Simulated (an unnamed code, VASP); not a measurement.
# Cu2SO4 (Cu2SO4 monolayer (from Fddd)) in two plane-wave programs, part 2 of 2

One calculation is typed for both programs; each brings its own data sets. How far apart do they land? Of the first pair: The structure shown is the start of the unnamed-code relaxation below; VASP solves that cell, so the two are compared at the walk's first step.

VASP 6.6.1 and the unnamed code.

So far: Starting point; the unnamed code: relaxation, LDA; VASP: single point, LDA, start cell, pair 1.

## 4. Side by side

Known differences besides the potentials themselves: the two LDA forms differ slightly; the unnamed code cuts the interaction across the vacuum, VASP repeats the sheet with a dipole correction (LDIPOL); the data sets hold 68 valence electrons in the unnamed code (on its default PAW (the set named soft_2) files) and 52 in VASP; the cutoff is 420 eV in the unnamed code and 520 eV in VASP; VASP's log shows a relativistic correction to its local exchange, the unnamed code's none. Total energies have different zeros and are not compared.

Forces (eV/Å; atoms numbered as in POSCAR):

```tsv
atom	unnamed code x, y, z	VASP x, y, z
Cu1	0.000, 0.000, -0.382	0.000, 0.000, -0.356
Cu2	0.000, 0.000, 0.382	0.000, 0.000, 0.356
S3	0.000, 0.000, 0.000	0.000, 0.000, 0.000
O4	-0.635, -0.136, -0.340	-0.537, 0.046, -0.468
O5	0.539, 0.362, 0.340	0.341, 0.418, 0.468
O6	0.635, 0.136, -0.340	0.537, -0.046, -0.468
O7	-0.539, -0.362, 0.340	-0.341, -0.418, 0.468
```

The forces differ by 106 meV/Å r.m.s., which is 32.2 % of the r.m.s. force of 0.330 eV/Å (both taken over all components). Where the cell holds vacuum, a pressure given here is an average over it and none of the material.

## 5. The unnamed code: relaxation, LDA

This run makes the geometry at which the two programs are then compared.

The structure compared here is the end of the unnamed-code relaxation.

This is the run of step 2 again, met here at its other cell.

## 6. VASP: single point, LDA, relaxed cell, pair 2

The same cell, functional (in two slightly different forms), mesh and smearing now go to VASP, with its own data sets.

Contents of INCAR:

```
SYSTEM = Cu2SO4
PREC = Accurate
ENCUT = 520
EDIFF = 1E-06
NELM = 120
ISMEAR = -1
SIGMA = 0.02
LREAL = .FALSE.
ALGO = Normal
GGA = CA
NBANDS = 33
LASPH = .TRUE.
LORBIT = 11
LWAVE = .FALSE.
LCHARG = .FALSE.
ISIF = 2
LDIPOL = .TRUE.
IDIPOL = 3
DIPOL = 0.5 0.5 0.471
LVHAR = .TRUE.
GGA_COMPAT = .FALSE.
EFERMI = MIDGAP
NELMDL = -8
KPAR = 2
```

Contents of POSCAR:

```
Cu2SO4
1.0
    5.6704824688      0.0827656862      0.0000000000
   -1.6666003893      3.9334700989      0.0000000000
    0.0000000000      0.0000000000     27.3489051908
Cu S O
2 1 4
Direct
    0.0000000000      0.0000000000      0.4971642653
    0.0000000000      0.5000000000      0.4452666591
    0.5000000000      0.5000000000      0.4712154622
    0.3394376102      0.2225490921      0.5034628249
    0.6605623898      0.3831114819      0.4389680994
    0.6605623898      0.7774509079      0.5034628249
    0.3394376102      0.6168885181      0.4389680994
```

Contents of KPOINTS:

```
Automatic mesh
0
Gamma
8 8 1
0 0 0
```

PAW data sets: Cu, S and O (LDA family, release 64).

On the command line:

```sh
$ mpirun -np 2 vasp_std
```

Numbers of over 12 decimals in the logs are rounded to 6 here.

Output:

```text
[... set-up lines as in an earlier step ...]
 entering main loop
       N       E                     dE             d eps       ncg     rms          rms(c)
DAV:   1     0.574947577621E+03    0.57495E+03   -0.17830E+04  1418   0.119E+03
DAV:   2     0.110076720008E+03   -0.46487E+03   -0.42207E+03  1714   0.304E+02
DAV:   3    -0.372267206443E+02   -0.14730E+03   -0.14364E+03  2195   0.177E+02
DAV:   4    -0.489226212304E+02   -0.11696E+02   -0.11465E+02  1954   0.662E+01
[...]
DAV:  25    -0.426544205905E+02   -0.18007E-05   -0.13593E-07  1260   0.470E-03    0.378E-04
DAV:  26    -0.426544230242E+02   -0.24337E-05   -0.13625E-07  1216   0.209E-03    0.205E-04
DAV:  27    -0.426544236853E+02   -0.66108E-06   -0.39494E-08  1259   0.231E-03
   1 F= -.42654424E+02 E0= -.42654424E+02  d E =0.000000E+00
```

Parts of OUTCAR (step 6):

```text
  Total        0.0934786     -0.4776968     -0.6566578      0.2949557      0.0000000      0.0000000
  in kB        0.2440110     -1.2469515     -1.7141009      0.7699349      0.0000000      0.0000000
  external PRESSURE =      -0.9056804 kB  Pullay stress =       0.0000000 kB

 POSITION                                       TOTAL-FORCE (eV/Angst)
 -----------------------------------------------------------------------------------
      0.00000      0.00000     13.59690        -0.000000      0.000000      0.020592
     -0.83330      1.96674     12.17756         0.000000      0.000000     -0.020592
      2.00194      2.00812     12.88723         0.000000      0.000000     -0.000000
      1.55387      0.90348     13.76916         0.145453      0.237778     -0.153372
      3.10721      1.56163     12.00530        -0.272003      0.060903      0.153372
      2.45001      3.11275     13.76916        -0.145453     -0.237778     -0.153372
      0.89667      2.45461     12.00530         0.272003     -0.060903      0.153372
 -----------------------------------------------------------------------------------
    total drift:                                0.000000     -0.000001      0.000317

  FREE ENERGIE OF THE ION-ELECTRON SYSTEM (eV)
  ---------------------------------------------------
  free  energy   TOTEN  =       -42.6544236853 eV

  energy  without entropy=      -42.6544236853  energy(sigma->0) =      -42.65442369

[... 1 part as in an earlier step ...]

[... 2 further parts left out ...]
[key lines of the parts left out:]
E-fermi :  -3.2871
```

## 7. Side by side

What differs besides the data sets and the points named for the pairs above, as far as they apply: the data sets hold 68 valence electrons in the unnamed code (on its default PAW (the set named soft_2) files) and 52 in VASP. Total energies have different zeros and are not compared.

Both answers:

```tsv
quantity	unnamed code	VASP	difference
gap on the k mesh (eV)	2.278	2.283	-0.005
```

Forces (eV/Å; atoms numbered as in POSCAR):

```tsv
atom	unnamed code x, y, z	VASP x, y, z
Cu1	0.000, 0.000, 0.001	0.000, 0.000, 0.021
Cu2	0.000, 0.000, -0.001	0.000, 0.000, -0.021
S3	0.000, 0.000, 0.000	0.000, 0.000, 0.000
O4	-0.002, 0.001, -0.002	0.145, 0.238, -0.153
O5	0.000, 0.002, 0.002	-0.272, 0.061, 0.153
O6	0.002, -0.001, -0.002	-0.145, -0.238, -0.153
O7	0.000, -0.002, 0.002	0.272, -0.061, 0.153
```

The forces differ by 139 meV/Å r.m.s., where the r.m.s. force is 0.001 eV/Å in the unnamed code and 0.139 eV/Å in VASP: the atoms lie near their places of rest in the unnamed code, so a percentage would say little (all taken over all components). A gap on the mesh is an upper bound, since the band edges may lie between its points. Where the cell holds vacuum, a pressure given here is an average over it and none of the material.

## 8. Results

```yaml
r_m_s_force_difference_single_point_lda_start_cell_pair_1: 32 % of the r.m.s. force
r_m_s_force_difference_single_point_lda_relaxed_cell_pair_2: 139 meV/Å
```

In words: The r.m.s. force difference is 139 meV/Å (single point, LDA, relaxed cell, pair 2), beyond the 12 meV/Å picked in this series as the mark of a large difference. The data sets hold unlike numbers of valence electrons (68 in the unnamed code and 52 in VASP), so part of the differences may come from the potentials. What causes the difference of the single point, LDA, start cell, pair 1 pair stays open here. What causes the difference of the single point, LDA, relaxed cell, pair 2 pair stays open here. How closely two codes agree says nothing of how well the functional describes the real material.

[Lines on the potential files, build, host, timing and source positions are cut from VASP's logs without a mark.]

[Logs are printed without paths, hosts, clocks, repeated set-up lines and the standing remarks that a program may print on its own settings, such as how far it seeks lower states.]

[Hosts, paths, dates, database ids (printed as entryN), source tags and the programs' standing remarks are cut or masked in the printed files.]

[VASP runs that did not converge can be left out without a line of their own.]
